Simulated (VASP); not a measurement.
# CaSb2: the relaxed cell at several levels

Aim: relax CaSb2 with several functionals and dispersion schemes, and compare the cells. The levels: LDA, PBEsol, r2SCAN, r2SCAN + rVV10, PBEsol + D3(BJ) and AM05. LASPH is on for some levels and off for others; the table marks which. The start is a computed cell from the Materials Project.

Program: VASP 6.6.1. Level of theory: LDA; plane waves and PAW (Ca_sv, Sb), in the first sound run; inputs show where later runs differ. Results are calculated unless marked as measured.

### 1. The structure

Before any relaxation, the start is as follows. Symmetry: P2_1/m, No. 11, monoclinic system. The conventional cell has a = 4.697 Å, b = 4.271 Å, c = 9.001 Å, α = 90.00°, β = 103.03°, γ = 90.00°. Ca has 8 Sb at 3.28 to 3.46 Å nearest. Nearest to Sb lie 4 Sb at 2.91 to 3.49 Å and 4 Ca at 3.30 to 3.46 Å. Nearest to Sb lie 2 Sb at 2.96 Å and 4 Ca at 3.28 Å. Farther neighbours are not listed.

Coordinates:

```xyz
6
Lattice="4.6967 0.0000 0.0000 0.0000 4.2708 0.0000 -2.0293 0.0000 8.7693" Properties=species:S:1:pos:R:3 pbc="T T T"
Ca    1.3383    1.0677    2.5237
Ca    1.3291    3.2031    6.2457
Sb    3.7197    1.0677    0.1708
Sb   -1.0523    3.2031    8.5985
Sb   -1.0172    1.0677    5.4104
Sb    3.6847    3.2031    3.3589
```

### 2. Relaxation with LDA

Properties are meant for the cell that this level of theory prefers, so cell and atoms are relaxed first (ISIF = 3) until forces and stress are small; EDIFFG sets the threshold. LDA, the lowest rung, knows the local density alone.

INCAR

```
SYSTEM = CaSb2
PREC = Accurate
ENCUT = 520
EDIFF = 1E-06
NELM = 100
ISMEAR = -1
SIGMA = 0.05
LREAL = .FALSE.
ALGO = Normal
GGA = CA
NBANDS = 26
LORBIT = 11
LWAVE = .FALSE.
LCHARG = .FALSE.
KPAR = 4
IBRION = 2
NSW = 60
ISIF = 3
EDIFFG = -0.01
```

POSCAR

```
CaSb2
1.0
    4.6967320623      0.0000000000      0.0000000000
    0.0000000000      4.2708039100      0.0000000000
   -2.0292980619      0.0000000000      8.7693030101
Ca Sb
2 4
Direct
    0.4092876500      0.2500000000      0.2877824600
    0.5907123500      0.7500000000      0.7122175400
    0.8003916700      0.2500000000      0.0194731400
    0.1996083300      0.7500000000      0.9805268600
    0.0499896000      0.2500000000      0.6169717100
    0.9500104000      0.7500000000      0.3830282900
```

KPOINTS

```
Automatic mesh
0
Gamma
6 6 3
0 0 0
```

PAW data sets: Ca_sv and Sb (PBE family, release 64).

Launch:

```
$ mpirun -np 4 vasp_std
```

Log:

```text
[banner, memory and clock lines left out]
running    4 mpi-ranks, on    1 nodes
 distrk:  each k-point on    1 cores,    4 groups
 distr:  one band on    1 cores,    1 groups

 POSCAR found type information on POSCAR CaSb
 POSCAR found :  2 types and       6 ions
|                                                                             |
|               ----> ADVICE to this user running VASP <----                  |
|                                                                             |
|     You enforced a specific xc type in the INCAR file but a different       |
|     [... a line on the potential file left out ...]
|     I HOPE YOU KNOW WHAT YOU ARE DOING!                                     |
|                                                                             |

 LDA part: xc-table for (Slater(with rela. corr.)+CA(PZ))
 , standard interpolation
 POSCAR, INCAR and KPOINTS ok, starting setup
 FFT: planning ... GRIDC
 FFT: planning ... GRID_SOFT
 FFT: planning ... GRID
 WAVECAR not read
 entering main loop
       N       E                     dE             d eps       ncg     rms          rms(c)
DAV:   1     0.295796263766E+03    0.29580E+03   -0.16869E+04  2080   0.132E+03
DAV:   2    -0.512278271400E+01   -0.30092E+03   -0.29730E+03  2310   0.331E+02
DAV:   3    -0.265958706438E+02   -0.21473E+02   -0.21214E+02  3396   0.727E+01
DAV:   4    -0.278943426449E+02   -0.12985E+01   -0.12925E+01  3336   0.155E+01
DAV:   5    -0.279570993665E+02   -0.62757E-01   -0.62746E-01  3200   0.272E+00    0.641E+00
DAV:   6    -0.278256234968E+02    0.13148E+00   -0.15654E-01  2872   0.232E+00    0.388E+00
DAV:   7    -0.277766228857E+02    0.49001E-01   -0.18325E-01  2784   0.284E+00    0.210E-01
DAV:   8    -0.277744595556E+02    0.21633E-02   -0.22338E-02  3324   0.759E-01    0.101E-01
DAV:   9    -0.277745212586E+02   -0.61703E-04   -0.13028E-03  3192   0.173E-01    0.457E-02
DAV:  10    -0.277745197732E+02    0.14854E-05   -0.99244E-05  2756   0.583E-02    0.163E-02
DAV:  11    -0.277745206326E+02   -0.85934E-06   -0.15940E-05  3152   0.194E-02    0.349E-03
DAV:  12    -0.277745206543E+02   -0.21736E-07   -0.18576E-06  2100   0.719E-03
   1 F= -.27774521E+02 E0= -.27770033E+02  d E =-.277745E+02
 curvature:   0.00 expect dE= 0.000E+00 dE for cont linesearch  0.000E+00
 trial: gam= 0.00000 g(F)=  0.729E-02 g(S)=  0.293E+00 ort = 0.000E+00 (trialstep = 0.100E+01)
 search vector abs. value=  0.300E+00
 bond charge predicted
       N       E                     dE             d eps       ncg     rms          rms(c)
DAV:   1    -0.290841448901E+02   -0.13096E+01   -0.35472E+01  2388   0.425E+01    0.597E+00
DAV:   2    -0.282394657791E+02    0.84468E+00   -0.30686E+00  2932   0.124E+01    0.352E+00
DAV:   3    -0.279011484851E+02    0.33832E+00   -0.17513E+00  3290   0.873E+00    0.997E-01
DAV:   4    -0.279017851299E+02   -0.63664E-03   -0.25336E-01  2880   0.296E+00    0.464E-01
DAV:   5    -0.279088662531E+02   -0.70811E-02   -0.21632E-02  3390   0.680E-01    0.200E-01
DAV:   6    -0.279095182153E+02   -0.65196E-03   -0.16517E-03  3570   0.184E-01    0.111E-01
DAV:   7    -0.279096872592E+02   -0.16904E-03   -0.41255E-04  4078   0.932E-02    0.313E-02
DAV:   8    -0.279096916852E+02   -0.44260E-05   -0.42362E-05  3968   0.324E-02    0.136E-02
DAV:   9    -0.279096917272E+02   -0.42027E-07   -0.26235E-06  2252   0.793E-03
   2 F= -.27909692E+02 E0= -.27905427E+02  d E =-.135171E+00
[... from here on, the cycles between the ionic steps are left out ...]
   3 F= -.27912405E+02 E0= -.27908218E+02  d E =-.137884E+00
   4 F= -.27954272E+02 E0= -.27949597E+02  d E =-.418672E-01
   5 F= -.27988318E+02 E0= -.27980906E+02  d E =-.759130E-01
   6 F= -.27989818E+02 E0= -.27982970E+02  d E =-.774135E-01
   7 F= -.28005370E+02 E0= -.27998308E+02  d E =-.155517E-01
   8 F= -.28006198E+02 E0= -.27999060E+02  d E =-.163801E-01
   9 F= -.28017525E+02 E0= -.28010572E+02  d E =-.113265E-01
  10 F= -.28020623E+02 E0= -.28013835E+02  d E =-.144244E-01
  11 F= -.28020632E+02 E0= -.28013837E+02  d E =-.144341E-01
  12 F= -.28022028E+02 E0= -.28015075E+02  d E =-.139550E-02
  13 F= -.28023153E+02 E0= -.28015876E+02  d E =-.252093E-02
  14 F= -.28024173E+02 E0= -.28017033E+02  d E =-.101935E-02
  15 F= -.28024630E+02 E0= -.28017729E+02  d E =-.147695E-02
  16 F= -.28025404E+02 E0= -.28018671E+02  d E =-.773844E-03
  17 F= -.28025592E+02 E0= -.28018987E+02  d E =-.961335E-03
  18 F= -.28026133E+02 E0= -.28019548E+02  d E =-.541235E-03
  19 F= -.28026922E+02 E0= -.28020406E+02  d E =-.133038E-02
  20 F= -.28026934E+02 E0= -.28020431E+02  d E =-.134282E-02
  21 F= -.28027212E+02 E0= -.28020693E+02  d E =-.277746E-03
  22 F= -.28027513E+02 E0= -.28020959E+02  d E =-.578180E-03
 curvature:  -5.42 expect dE=-0.405E-03 dE for cont linesearch -0.278E-08
 trial: gam= 0.21532 g(F)=  0.240E-04 g(S)=  0.507E-04 ort = 0.804E-06 (trialstep = 0.133E+01)
 search vector abs. value=  0.134E-03
 bond charge predicted
       N       E                     dE             d eps       ncg     rms          rms(c)
DAV:   1    -0.280278133624E+02   -0.30080E-03   -0.17584E-02  2150   0.933E-01    0.926E-02
DAV:   2    -0.280276470237E+02    0.16634E-03   -0.93227E-04  2982   0.216E-01    0.551E-02
DAV:   3    -0.280275565793E+02    0.90444E-04   -0.31946E-04  3056   0.124E-01    0.117E-02
DAV:   4    -0.280275591447E+02   -0.25653E-05   -0.51563E-05  3200   0.396E-02    0.878E-03
DAV:   5    -0.280275596635E+02   -0.51885E-06   -0.27534E-06  2376   0.112E-02
  23 F= -.28027560E+02 E0= -.28020947E+02  d E =-.470393E-04
 trial-energy change:   -0.000047  1 .order   -0.000053   -0.000100   -0.000007
 step:   1.5355(harm=  1.4374)  dis= 0.00138  next Energy=   -28.027560 (dE=-0.476E-04)
 reached required accuracy - stopping structural energy minimisation
```

Wall time 9.3 min (4 MPI ranks of AMD EPYC 7R43, shared host); peak memory 1.2 GiB.

The logs omit lines about the potential files and the build; timing stands in the text.

OUTCAR, selected parts (step 2):

```text
ion  position               nearest neighbor table
   1  0.409  0.250  0.288-   6 3.28   6 3.28   6 3.28   6 3.28   3 3.30   3 3.35   4 3.46   4 3.46

  LATTYP: Found a simple monoclinic cell.
 ALAT       =     4.6967320623
 B/A-ratio  =     0.9093139343
 C/A-ratio  =     1.9164474679
 COS(beta)  =    -0.2254515035

 Subroutine GETGRP returns: Found  4 space group operations
 (whereof  2 operations were pure point group operations)

The static configuration has the point symmetry S_2 .
 The point group associated with its full space group is C_2h.

 Found     40 irreducible k-points:

   k-points           NKPTS =     40   k-points in BZ     NKDIM =     40   number of bands    NBANDS=     26

   dimension x,y,z NGX =    36 NGY =   32 NGZ =   70
   dimension x,y,z NGXF=    72 NGYF=   64 NGZF=  140

   ENCUT  =  520.0 eV  38.22 Ry    6.18 a.u.   8.73  7.94 16.74*2*pi/ulx,y,z

   NELECT =      40.0000    total number of electrons

 k-points in reciprocal lattice and weights: Automatic mesh
   0.00000000  0.00000000  0.00000000       0.009
   0.16666667  0.00000000 -0.00000000       0.019
   0.33333333  0.00000000  0.00000000       0.019
   0.50000000  0.00000000  0.00000000       0.009
   0.00000000  0.16666667  0.00000000       0.019
   0.16666667  0.16666667 -0.00000000       0.037
   0.33333333  0.16666667  0.00000000       0.037
   0.50000000  0.16666667  0.00000000       0.019
   0.00000000  0.33333333  0.00000000       0.019
[...]
-0.33333333  0.50000000  0.33333333       0.019
  -0.16666667  0.50000000  0.33333333       0.019

 average (electrostatic) potential at core
       1 -42.4968       2 -42.4968       3 -85.3620       4 -85.3620       5 -85.4035
       6 -85.4035

 E-fermi :   6.8056

 k-point     1 :       0.0000    0.0000    0.0000
  band No.  band energies     occupation
    ...
     15       3.8346      2.00000
     16       4.4701      2.00000
     17       4.5679      2.00000
     18       4.5774      2.00000
     19       6.1372      2.00000
     20       7.1406      0.00246
     21       7.5435      0.00000
     22       7.8556      0.00000
     23       8.5432      0.00000
     24       8.6951      0.00000
    ...

 k-point     2 :       0.1667    0.0000   -0.0000
  band No.  band energies     occupation
    ...
     16       4.1832      2.00000
     17       4.6340      2.00000
     18       4.7666      2.00000
     19       6.1249      2.00000
     20       6.5681      1.98282
     21       7.4120      0.00001
     22       7.4209      0.00001
     23       8.7817      0.00000
     24       9.1233      0.00000
     25       9.3028      0.00000
    ...

 k-point     3 :       0.3333    0.0000    0.0000
  band No.  band energies     occupation
    ...
     17       5.0577      2.00000
     18       5.1677      2.00000
     19       5.5831      2.00000
     20       6.7234      1.67575
     21       6.7913      1.14204
     22       7.5143      0.00000
     23       8.0096      0.00000
     24       8.0263      0.00000
     25       9.3247      0.00000
     26       9.5771      0.00000

  Total       -0.0027335     -0.0404464     -0.0195524      0.0000000      0.0000000      0.0124625
  in kB       -0.0276522     -0.4091601     -0.1977939      0.0000000      0.0000000      0.1260716
  external PRESSURE =      -0.2115354 kB  Pullay stress =       0.0000000 kB

  energy-cutoff  :      520.00
  volume of cell :      158.38
      direct lattice vectors                 reciprocal lattice vectors
     4.492369523  0.000000000 -0.083668215     0.223647242  0.000000000  0.056246624
     0.000000000  4.254098675  0.000000000     0.000000000  0.235067420  0.000000000
    -2.094043708  0.000000000  8.326314880     0.002247353  0.000000000  0.120666353

 POSITION                                       TOTAL-FORCE (eV/Angst)
 -----------------------------------------------------------------------------------
      1.16257      1.06352      2.42740         0.004110      0.000000     -0.006443
      1.23576      3.19057      5.81524        -0.004110     -0.000000      0.006443
      3.36812      1.06352      0.03922         0.002290      0.000000     -0.002021
     -0.96979      3.19057      8.20342        -0.002290     -0.000000      0.002021
     -1.01947      1.06352      5.19163         0.005974     -0.000000      0.002626
      3.41780      3.19057      3.05102        -0.005974     -0.000000     -0.002626
 -----------------------------------------------------------------------------------
    total drift:                                0.000000      0.000000     -0.000000

  FREE ENERGIE OF THE ION-ELECTRON SYSTEM (eV)
  ---------------------------------------------------
  free  energy   TOTEN  =       -28.0275596635 eV

  energy  without entropy=      -28.0143344566  energy(sigma->0) =      -28.02094706

 reached required accuracy - stopping structural energy minimisation

 total charge
# of ion       s       p       d       tot
------------------------------------------
    1        2.034   5.834   0.329   8.197
    2        2.034   5.834   0.329   8.197
    3        1.207   1.208   0.031   2.446
    4        1.207   1.208   0.031   2.446
    5        1.198   1.261   0.029   2.487
    6        1.198   1.261   0.029   2.487
--------------------------------------------------
tot          8.877  16.605   0.778  26.260

[... 3 further parts left out ...]
```

CONTCAR:

```
CaSb2
   1.00000000000000
     4.4923695226982474    0.0000000000000000   -0.0836682146428081
     0.0000000000000000    4.2540986746121554    0.0000000000000000
    -2.0940437082584706    0.0000000000000000    8.3263148802800906
  Ca              Sb
     2     4
Direct
     0.3965386110930467    0.2500000000000000    0.2955187125603836
     0.6034613889069531    0.7500000000000000    0.7044812874396161
     0.7554764629479818    0.2500000000000000    0.0123024025279801
     0.2445235370520184    0.7500000000000000    0.9876975974720197
     0.0640091877912251    0.2500000000000000    0.6241637457248481
     0.9359908122087751    0.7500000000000000    0.3758362542751520
```

The k-mesh is coarse for a metal. The PAW data sets were made with PBE, though LDA sets exist; this is a small mismatch. After so large a change of volume the plane waves of the start cell no longer fit, so the final stress carries a basis-set error. The run keeps the 4 symmetry operations of its start, so it cannot find a distortion of lower symmetry.

Step by step (22 of 23):

| step | energy less that of the first step (eV) | largest force (eV/Å) | pressure (GPa) | volume (Å³) |
| --- | --- | --- | --- | --- |
| 1 | 0.0000 | 0.2573 | -3.17 | 175.90 |
| 2 | -0.1352 | 0.5975 | 0.77 | 161.54 |
| 3 | -0.1379 | 0.5568 | 0.23 | 163.17 |
| 4 | -0.1798 | 0.3559 | 0.21 | 161.69 |
| 5 | -0.2138 | 0.2507 | 0.56 | 157.64 |
| 6 | -0.2153 | 0.2253 | 0.47 | 158.27 |
| 7 | -0.2308 | 0.1425 | -0.42 | 160.34 |
| 8 | -0.2317 | 0.1250 | -0.66 | 160.94 |
| 9 | -0.2430 | 0.0791 | -0.31 | 159.68 |
| 10 | -0.2461 | 0.0685 | 0.05 | 158.55 |
| 11 | -0.2461 | 0.0681 | 0.03 | 158.60 |
| 13 | -0.2486 | 0.0648 | 0.01 | 158.45 |
| 14 | -0.2497 | 0.0412 | -0.02 | 158.46 |
| 15 | -0.2501 | 0.0417 | -0.07 | 158.48 |
| 16 | -0.2509 | 0.0399 | 0.07 | 158.04 |
| 17 | -0.2511 | 0.0419 | 0.19 | 157.71 |
| 18 | -0.2516 | 0.0387 | 0.14 | 157.84 |
| 19 | -0.2524 | 0.0287 | -0.01 | 158.25 |
| 20 | -0.2524 | 0.0273 | -0.04 | 158.31 |
| 21 | -0.2527 | 0.0182 | -0.02 | 158.28 |
| 22 | -0.2530 | 0.0135 | 0.04 | 158.19 |
| 23 | -0.2530 | 0.0076 | -0.02 | 158.38 |

| cell as run | before | after | change |
| --- | --- | --- | --- |
| a (Å) | 4.697 | 4.493 | -4.3 % |
| b (Å) | 4.271 | 4.254 | -0.4 % |
| c (Å) | 9.001 | 8.586 | -4.6 % |
| β (°) | 103.03 | 105.18 | +2.1 % |
| volume (Å³/atom) | 29.32 | 26.40 | -10.0 % |

The atoms that moved most (Å, as changes of fractional coordinates times the final cell):

| atom | dx | dy | dz | length |
| --- | --- | --- | --- | --- |
| Sb4 | 0.187 | 0.000 | 0.056 | 0.195 |
| Sb3 | -0.187 | 0.000 | -0.056 | 0.195 |
| Ca2 | 0.073 | 0.000 | -0.065 | 0.098 |
| Ca1 | -0.073 | 0.000 | 0.065 | 0.098 |
| Sb5 | 0.048 | 0.000 | 0.059 | 0.076 |
| Sb6 | -0.048 | 0.000 | -0.059 | 0.076 |

Final coordinates:

```cif
data_structure
_symmetry_space_group_name_H-M 'P 1'
_symmetry_Int_Tables_number 1
_cell_length_a 4.4931
_cell_length_b 4.2541
_cell_length_c 8.5856
_cell_angle_alpha 90.000
_cell_angle_beta 105.184
_cell_angle_gamma 90.000
_cell_volume 158.38
loop_
_atom_site_label
_atom_site_type_symbol
_atom_site_fract_x
_atom_site_fract_y
_atom_site_fract_z
_atom_site_occupancy
Ca1 Ca 0.39654 0.25000 0.29552 1
Ca2 Ca 0.60346 0.75000 0.70448 1
Sb3 Sb 0.75548 0.25000 0.01230 1
Sb4 Sb 0.24452 0.75000 0.98770 1
Sb5 Sb 0.06401 0.25000 0.62416 1
Sb6 Sb 0.93599 0.75000 0.37584 1
```

This step gave:

* electrons: 40
* bands: 26
* irreducible k-points: 40
* symmetry operations: 4
* free energy (TOTEN): -28.03 eV
* energy at zero smearing: -28.02 eV
* Fermi energy: 6.806 eV
* pressure: -0.02115 GPa
* metallic: yes
* SCF cycles over all ionic steps: 149

It ends with a largest force of 0.008 eV/Å and a pressure of -0.02 GPa.

(Part 1 of 3 ends here.)

[Lines on the potential files, build, host, timing and source positions are cut from VASP's logs without a mark.]

[Logs are printed without paths, hosts, clocks, repeated set-up lines and the standing remarks that a program may print on its own settings, such as how far it seeks lower states.]

[Hosts, paths, dates, database ids (printed as entryN), source tags and the programs' standing remarks are cut or masked in the printed files.]

[A measured line is paired with the nearest computed mode of its activity, which favours agreement.]

[In band tables of VASP the shares of atoms and orbitals are scaled to a sum of 1 inside the atoms' spheres.]
